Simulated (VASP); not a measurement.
# Sc (a cell with a defect) in VASP: notebook

Sc (a cell with a defect) is run at these levels: PBE+D3(BJ); tasks: single point.

Program: VASP 6.6.1. These are calculated values, not measurements. Logs are shortened: lines on timing, memory, paths and dates and some standing lists are left out, and cuts for length are marked.

## 1. The cell of the first run

The cell holds a defect, 13 atoms: a = 6.618 Å, b = 9.926 Å, c = 5.268 Å, α = 90.00°, β = 90.00°, γ = 120.00°.

## 2. Single point, PBE+D3(BJ)

INCAR

```
PREC = Accurate
ENCUT = 520
EDIFF = 1E-6
ISMEAR = -1
SIGMA = 0.15
LREAL = False
LASPH = True
NELM = 80
ALGO = Normal
ISIF = 2
LWAVE = False
LCHARG = False
GGA = PE
IVDW = 12
NBANDS = 84
```

KPOINTS

```
Automatic mesh
0
Gamma
  2 1 2
```

POSCAR

```
Sc
1.0
    6.6176000000      0.0000000000      0.0000000000
   -4.9632000000      8.5965150000      0.0000000000
    0.0000000000      0.0000000000      5.2680000000
Sc
13
Direct
    0.0664231841      0.2316171146      0.3366362946
    0.5851922307      0.2741110787      0.5820425209
    0.2956493260      0.6076299524      0.3118261200
    0.3113694428      0.3946482964      0.8869400152
    0.1418407768      0.8691661679      0.2341495824
    0.3215693355      0.7891918993      0.7749810175
    0.6296108021      0.2076306503      0.1362186788
    0.7675492838      0.0826148736      0.8159073652
    0.6954876723      0.5377295334      0.3640470767
    0.9985525393      0.5033086082      0.7719058466
    0.6905809478      0.8913379433      0.3030751708
    0.7230825850      0.6970848070      0.8614274867
    0.1126405931      0.0237770771     -0.2474183751
```

Potentials or basis: VASP PAW PBE potentials, release 64 (Sc_sv).

The run is started by

```bash
cat potpaw_PBE.64/Sc_sv/POTCAR > POTCAR
mpirun -np 1 vasp_std > vasp.out
```

OUTCAR:

```text
PREC = Accurate
   ENCUT = 520
   EDIFF = 1E-6
   ISMEAR = -1
   LREAL = False
   LASPH = True
   NELM = 80
   ISIF = 2
   GGA = PE
   IVDW = 12
 IVDW          = 12

 ion  position               nearest neighbor table
   1  0.066  0.232  0.337-   4 2.87   7 2.97  11 3.04   8 3.09  13 3.13   3 3.25   8 3.27   4 3.32

   2  0.585  0.274  0.582-   7 2.50   9 2.61  10 2.73   8 2.98  13 3.00   7 3.04   4 3.08
   3  0.296  0.608  0.312-  11 2.72  10 2.96   6 2.99   9 3.06   4 3.12   5 3.25   1 3.25   6 3.31
                            10 3.32
   4  0.311  0.395  0.887-  10 2.84   1 2.87  12 2.88   2 3.08   3 3.12  13 3.31   1 3.32   9 3.34
                             8 3.40
   5  0.142  0.869  0.234-   6 2.97  13 3.02  12 3.12  11 3.12  13 3.19   9 3.21   3 3.25   6 3.33
                             7 3.34
   6  0.322  0.789  0.775-  10 2.56   8 2.94   5 2.97   3 2.99  12 3.25  13 3.25  11 3.27   3 3.31
                             5 3.33
   7  0.630  0.208  0.136-   2 2.50   8 2.52   1 2.97   2 3.04   9 3.31  10 3.33   5 3.34
   8  0.768  0.083  0.816-   7 2.52  13 2.65   6 2.94   2 2.98  11 3.08   1 3.09  11 3.19   1 3.27
                             4 3.40
   9  0.695  0.538  0.364-   2 2.61  12 3.02  12 3.04   3 3.06  10 3.07   5 3.21   7 3.31   4 3.34

  10  0.999  0.503  0.772-   6 2.56   2 2.73   4 2.84   3 2.96   9 3.07  12 3.28   3 3.32   7 3.33

  11  0.691  0.891  0.303-   3 2.72   1 3.04   8 3.08  12 3.10   5 3.12   8 3.19   6 3.27  13 3.39

  12  0.723  0.697  0.861-   4 2.88   9 3.02  13 3.02   9 3.04  11 3.10   5 3.12   6 3.25  10 3.28

  13  0.113  0.024  0.753-   8 2.65   2 3.00   5 3.02  12 3.02   1 3.13   5 3.19   6 3.25   4 3.31
                            11 3.39

  LATTYP: Found a simple monoclinic cell.
 ALAT       =     6.6176000000
 B/A-ratio  =     0.7960589942
 C/A-ratio  =     1.3228757196
 COS(beta)  =    -0.1889822273

  Lattice vectors:

 A1 = (   6.6176000000,   0.0000000000,   0.0000000000)
 A2 = (   0.0000000000,   0.0000000000,   5.2680000000)
 A3 = (  -1.6544000000,  -8.5965150000,   0.0000000000)

Analysis of symmetry for initial positions (statically):
=====================================================================
 Subroutine PRICEL returns:
 Original cell was already a primitive cell.

 Routine SETGRP: Setting up the symmetry group for a
 simple monoclinic supercell.

 Subroutine GETGRP returns: Found  1 space group operations
 (whereof  1 operations were pure point group operations)
 out of a pool of  4 trial point group operations.

The static configuration has the point symmetry C_1 .

Analysis of symmetry for dynamics (positions and initial velocities):
=====================================================================
 Subroutine PRICEL returns:
 Original cell was already a primitive cell.

 Routine SETGRP: Setting up the symmetry group for a
 simple monoclinic supercell.

 Subroutine GETGRP returns: Found  1 space group operations
 (whereof  1 operations were pure point group operations)
 out of a pool of  4 trial point group operations.

The dynamic configuration has the point symmetry C_1 .

 Subroutine INISYM returns: Found  1 space group operations
 (whereof  1 operations are pure point group operations),
 and found     1 'primitive' translations

----------------------------------------------------------------------------------------

                                     Primitive cell

  volume of cell :     299.6876

  direct lattice vectors                    reciprocal lattice vectors
     6.617600000  0.000000000  0.000000000     0.151112186  0.087244657  0.000000000
    -4.963200000  8.596515000  0.000000000     0.000000000  0.116326209  0.000000000
     0.000000000  0.000000000  5.268000000     0.000000000  0.000000000  0.189825361

  length of vectors
     6.617600000  9.926400374  5.268000000     0.174489320  0.116326209  0.189825361

  position of ions in fractional coordinates (direct lattice)
     0.066423184  0.231617115  0.336636295
     0.585192231  0.274111079  0.582042521
     0.295649326  0.607629952  0.311826120
     0.311369443  0.394648296  0.886940015
     0.141840777  0.869166168  0.234149582
     0.321569336  0.789191899  0.774981017
     0.629610802  0.207630650  0.136218679
     0.767549284  0.082614874  0.815907365
     0.695487672  0.537729533  0.364047077
     0.998552539  0.503308608  0.771905847
     0.690580948  0.891337943  0.303075171
     0.723082585  0.697084807  0.861427487
     0.112640593  0.023777077  0.752581625

  ion indices of the primitive-cell ions
   primitive index   ion index
                 1           1
                 2           2
                 3           3
                 4           4
                 5           5
                 6           6
                 7           7
                 8           8
                 9           9
                10          10
                11          11
                12          12
                13          13

----------------------------------------------------------------------------------------

 KPOINTS: Automatic mesh

Automatic generation of k-mesh.
 Grid dimensions read from file:
 generate k-points for:    2    1    2

 Generating k-lattice:

  Cartesian coordinates                     Fractional coordinates (reciprocal lattice)
     0.075556093  0.043622328  0.000000000     0.500000000  0.000000000  0.000000000
     0.000000000  0.116326209  0.000000000     0.000000000  1.000000000  0.000000000
     0.000000000  0.000000000  0.094912680     0.000000000  0.000000000  0.500000000

  Length of vectors
     0.087244660  0.116326209  0.094912680

  Shift w.r.t. Gamma in fractional coordinates (k-lattice)
     0.000000000  0.000000000  0.000000000

 Subroutine IBZKPT returns following result:
 ===========================================

 Found      4 irreducible k-points:

 Following reciprocal coordinates:
            Coordinates               Weight
  0.000000  0.000000  0.000000      1.000000
  0.500000  0.000000  0.000000      1.000000
  0.000000  0.000000  0.500000      1.000000
  0.500000  0.000000  0.500000      1.000000
   k-points           NKPTS =      4   k-points in BZ     NKDIM =      4   number of bands    NBANDS=     84
   number of dos      NEDOS =    301   number of ions     NIONS =     13
   total plane-waves  NPLWV = 160000
   dimension x,y,z NGX =    50 NGY =   80 NGZ =   40
   dimension x,y,z NGXF=   100 NGYF=  160 NGZF=   80
   ions per type =              13
   NGX,Y,Z   is equivalent  to a cutoff of  12.56, 13.40, 12.62 a.u.
   NGXF,Y,Z  is equivalent  to a cutoff of  25.12, 26.80, 25.25 a.u.
 SYSTEM =  unknown system
   PREC   = accura    normal or accurate (medium, high low for compatibility)
   ISTART =      0    job   : 0-new  1-cont  2-samecut
   ICHARG =      2    charge: 1-file 2-atom 10-const
   ISPIN  =      1    spin polarized calculation?
   LNONCOLLINEAR =      F non collinear calculations
   LSORBIT =      F    spin-orbit coupling
   LASPH  =      T    aspherical Exc in radial PAW
   ENCUT  =  520.0 eV  38.22 Ry    6.18 a.u.  12.30 18.46  9.79*2*pi/ulx,y,z
   NELM   =     80;   NELMIN=  2; NELMDL= -5     # of ELM steps
   EDIFF  = 0.1E-05   stopping-criterion for ELM
   LREAL  =      F    real-space projection
   EDIFFG = 0.1E-04   stopping-criterion for IOM
   NSW    =      0    number of steps for IOM
   IBRION =     -1    ionic relax: 0-MD 1-quasi-New 2-CG
   NFREE  =      0    steps in history (QN), initial steepest desc. (CG)
   ISIF   =      2    stress and relaxation
   ISYM   =      2    0-nonsym 1-usesym 2-fastsym
   POTIM  = 0.5000    time-step for ionic-motion
   TEBEG  =    0.0;   TEEND  =   0.0 temperature during run
   PSTRESS=    0.0 pullay stress
   NELECT =     143.0000    total number of electrons
   NUPDOWN=      -1.0000    fix difference up-down
   EMIN   =  10.00;   EMAX   =-10.00  energy-range for DOS
   EFERMI =   0.00;   METHOD = LEGACY
   ISMEAR =    -1;   SIGMA  =   0.15  broadening in eV -4-tet -1-fermi 0-gaus
   EFERMI_NEDOS =   21; number of points for ismear=-14 and -15
   IALGO  =     38    algorithm
   IMIX   =      4    mixing-type and parameters
     AMIX     =   0.40;   BMIX     =  1.00
     AMIX_MAG =   1.60;   BMIX_MAG =  1.00
  volume/ion in A,a.u.               =      23.05       155.57
  Fermi-wavevector in a.u.,A,eV,Ry     =   1.279275  2.417479 22.266543  1.636545
  Thomas-Fermi vector in A             =   2.411770
   LORBIT       =      0    0 simple, 1 ext, 2 COOP (PROOUT), +10 PAW based schemes
   GGA     = PE    functional components
   LHFCALC =     F    Hartree Fock is set to
   AEXX    =    0.0000 exact exchange contribution
   IVDW    =    12    specifies the selected vdW correction
   LEPSILON=     F    determine dielectric tensor
   LRPA    =     F    only Hartree local field effects (RPA)
 non-spin polarized calculation
  energy-cutoff  :      520.00
  volume of cell :      299.69
 maximum number of plane-waves:      8076
 NGX is ok and might be reduce to    50
   NGX = 25   NGY = 37   NGZ = 19

 number of electron     143.0000007 magnetization

 Free energy of the ion-electron system (eV)
  ---------------------------------------------------
  ext. energy  EPLUGINS =         0.00000000
  ---------------------------------------------------
  free energy    TOTEN  =       -76.94485380 eV

  energy without entropy =      -75.43758002  energy(sigma->0) =      -76.19121691

 E-fermi :   4.0231     XC(G=0): -10.0915

 val. band max:        4.0217510389   @ k =   0.0000   0.0000   0.5000
 cond. band min:       4.0782865211   @ k =   0.0000   0.0000   0.0000
 fundamental gap:      0.0565354822
 Fermi energy:         4.0231255145

 k-point     1 :       0.0000    0.0000    0.0000
  band No.  band energies     occupation
      1     -45.4373      2.00000
      2     -45.3040      2.00000
      3     -45.2587      2.00000
      4     -45.2254      2.00000
      5     -45.1982      2.00000
      6     -45.1737      2.00000
[... 75 lines left out ...]
     82       4.9154      0.00521
     83       4.9525      0.00407

 k-point     2 :       0.5000    0.0000    0.0000
  band No.  band energies     occupation
      1     -45.4367      2.00000
      2     -45.2993      2.00000
      3     -45.2608      2.00000
      4     -45.2281      2.00000
      5     -45.1980      2.00000
      6     -45.1761      2.00000
[... 75 lines left out ...]
     82       4.9576      0.00393
     83       5.0574      0.00202

 k-point     3 :       0.0000    0.0000    0.5000
  band No.  band energies     occupation
      1     -45.4350      2.00000
      2     -45.2909      2.00000
      3     -45.2596      2.00000
      4     -45.2195      2.00000
      5     -45.2138      2.00000
      6     -45.1666      2.00000
[... 75 lines left out ...]
     82       4.9474      0.00421
     83       4.9716      0.00358

 k-point     4 :       0.5000    0.0000    0.5000
  band No.  band energies     occupation
      1     -45.4346      2.00000
      2     -45.2900      2.00000
      3     -45.2567      2.00000
      4     -45.2203      2.00000
      5     -45.2152      2.00000
      6     -45.1690      2.00000
[... 75 lines left out ...]
     82       4.8741      0.00685
     83       5.0916      0.00161
 [bands above 83 left out]

------------------------ aborting loop because EDIFF is reached ----------------------------------------

 Edisp (eV)   -5.42307

 E8    (eV) :    -2.6366

  FORCE on cell =-STRESS in cart. coord.  units (eV):
  Direction    XX          YY          ZZ          XY          YZ          ZX
  --------------------------------------------------------------------------------------
  -------------------------------------------------------------------------------------
  Total      -0.59835     6.33684     7.14051     1.51496     0.08688    -2.84210
  in kB      -3.19887    33.87774    38.17432     8.09919     0.46448   -15.19432
  external pressure =       22.95 kB  Pullay stress =        0.00 kB

 VOLUME and BASIS-vectors are now :
 -----------------------------------------------------------------------------
  energy-cutoff  :      520.00
  volume of cell :      299.69
      direct lattice vectors                 reciprocal lattice vectors
     6.617600000  0.000000000  0.000000000     0.151112186  0.087244657  0.000000000
    -4.963200000  8.596515000  0.000000000     0.000000000  0.116326209  0.000000000
     0.000000000  0.000000000  5.268000000     0.000000000  0.000000000  0.189825361

 POSITION                                       TOTAL-FORCE (eV/Angst)
 -----------------------------------------------------------------------------------
     -0.71000      1.99110      1.77340         0.859507      0.164846      0.708489
      2.51210      2.35640      3.06620        -0.694031     -0.936299      1.270399
     -1.05930      5.22350      1.64270        -0.546433     -1.109636     -0.697066
      0.10180      3.39260      4.67240         0.717652     -0.525063     -0.515021
     -3.37520      7.47180      1.23350         0.384990      0.046718      0.764974
     -1.78890      6.78430      4.08260         0.219706      1.239383     -0.046925
      3.13600      1.78490      0.71760        -1.024809      0.259589     -0.562338
      4.66930      0.71020      4.29820        -0.133730      0.041810     -0.908490
      1.93360      4.62260      1.91780        -0.014398      0.819008     -1.137516
      4.11000      4.32670      4.06640        -0.819823     -1.214628      1.184586
      0.14610      7.66240      1.59660         0.021988      0.875599      0.255725
      1.32530      5.99250      4.53800        -0.022739      0.300552     -0.404443
      0.62740      0.20440      3.96460         1.052121      0.038122      0.087624
 -----------------------------------------------------------------------------------
    total drift:                                0.000005     -0.000270     -0.000087

  FREE ENERGIE OF THE ION-ELECTRON SYSTEM (eV)
  ---------------------------------------------------
  free  energy   TOTEN  =       -82.3679252391 eV

  energy  without entropy=      -80.8606514549  energy(sigma->0) =      -81.61428835
```

Wall time 4 min (1 thread of Intel Xeon Platinum 8488C (Sapphire Rapids), shared host); peak memory 0.39 GiB.

Results:

```
Free energy                : -82.3679 eV
Pressure                   : 2.3 GPa
Largest force              : 1.884 eV/Å
Band gap on the k mesh     : zero (an odd number of electrons rules out a gap without spin polarisation)
Dispersion energy per atom : -0.417 eV
```

Forces in eV/Å, atoms in the order of the input:
```
Sc   0.860  0.165  0.708
Sc  -0.694 -0.936  1.270
Sc  -0.546 -1.110 -0.697
Sc   0.718 -0.525 -0.515
Sc   0.385  0.047  0.765
Sc   0.220  1.239 -0.047
Sc  -1.025  0.260 -0.562
Sc  -0.134  0.042 -0.908
Sc  -0.014  0.819 -1.138
Sc  -0.820 -1.215  1.185
Sc   0.022  0.876  0.256
Sc  -0.023  0.301 -0.404
Sc   1.052  0.038  0.088
```

Caveat: the k points lie up to 0.66 Å⁻¹ apart, too coarse for converged energies and pressures of a metal.

## 3. Single point, PBE+D3(BJ)

INCAR

```
SYSTEM = Sc
ALGO = Normal
EDIFF = 1E-6
ENCUT = 520
GGA = PE
ISIF = 2
ISMEAR = -1
IVDW = 12
LASPH = .TRUE.
LCHARG = .FALSE.
LREAL = .FALSE.
LWAVE = .FALSE.
NBANDS = 84
NELM = 100
PREC = Accurate
SIGMA = 0.15
```

KPOINTS

```
k-points
0
G
  2 1 2
  0 0 0
```

POSCAR

```
Sc
1.0
    6.6176000000      0.0000000000      0.0000000000
   -4.9632000000      8.5965150000      0.0000000000
    0.0000000000      0.0000000000      5.2680000000
Sc
13
Direct
    0.1410388292      0.2597796898      0.3228549734
    0.5396727011      0.2187979664      0.4983864844
    0.2915576177      0.5960089641      0.3211465452
    0.3285386799      0.3694869374      0.8194570995
    0.1433812872      0.8990852689      0.3491837509
    0.2702881870      0.7681252228      0.8905846621
    0.5590546738      0.1885880499      0.0739749431
    0.8106261111      0.0836152790      0.7155277145
    0.7537230208      0.5412309523      0.3256454062
    0.9471180849      0.4740990971      0.8681473045
    0.6698499616      0.9277480467      0.1960516325
    0.7517132630      0.7455346731      0.8174259681
    0.1329886398      0.0377711200     -0.0666287016
```

Potentials or basis: VASP PAW PBE potentials, release 64 (Sc_sv).

The run is started by

```bash
cat potpaw_PBE.64/Sc_sv/POTCAR > POTCAR
mpirun -np 1 vasp_std > vasp.out
```

It took 5.1 min on 1 thread of Intel Xeon Platinum 8488C (Sapphire Rapids), shared host; peak memory 0.39 GiB.

The run converged. Its results:

```
Free energy                : -81.6955 eV
Pressure                   : 3.5 GPa
Largest force              : 2.097 eV/Å
Band gap on the k mesh     : zero (an odd number of electrons rules out a gap without spin polarisation)
Dispersion energy per atom : -0.417 eV
```

Forces on the atoms (eV/Å):
```
Sc  -0.832 -0.319 -0.610
Sc   0.180  0.118  1.918
Sc   0.232 -0.058  1.096
Sc   0.330  1.558  0.402
Sc   0.059 -1.200  1.657
Sc  -0.091  1.561 -1.398
Sc   1.370  0.472 -1.515
Sc  -0.980 -0.279 -0.744
Sc  -0.575  0.552  0.117
Sc  -0.185 -1.382 -1.035
Sc   0.120  0.145  1.610
Sc  -0.374 -1.335 -0.479
Sc   0.746  0.166 -1.019
```

Stress tensor (GPa, compression positive):
```
-0.78  1.37  0.11
 1.37  4.38  0.06
 0.11  0.06  6.96
```

Levels at points of the mesh, in eV from the Fermi level:
| k point | band 68 | band 69 | band 70 | band 71 | band 72 | band 73 | band 74 | band 75 |
| --- | --- | --- | --- | --- | --- | --- | --- | --- |
| (0.00, 0.00, 0.00) | -0.41 | -0.29 | -0.18 | -0.11 | 0.01 | 0.10 | 0.15 | 0.22 |
| (0.50, 0.00, 0.00) | -0.34 | -0.24 | -0.15 | -0.13 | -0.03 | 0.13 | 0.17 | 0.22 |
| (0.00, 0.00, 0.50) | -0.33 | -0.28 | -0.23 | -0.06 | 0.03 | 0.08 | 0.21 | 0.26 |
| (0.50, 0.00, 0.50) | -0.32 | -0.28 | -0.08 | -0.05 | 0.05 | 0.13 | 0.23 | 0.29 |

Caveat: the k points lie up to 0.66 Å⁻¹ apart, too coarse for converged energies and pressures of a metal; the atoms stand as in a frame of molecular dynamics.
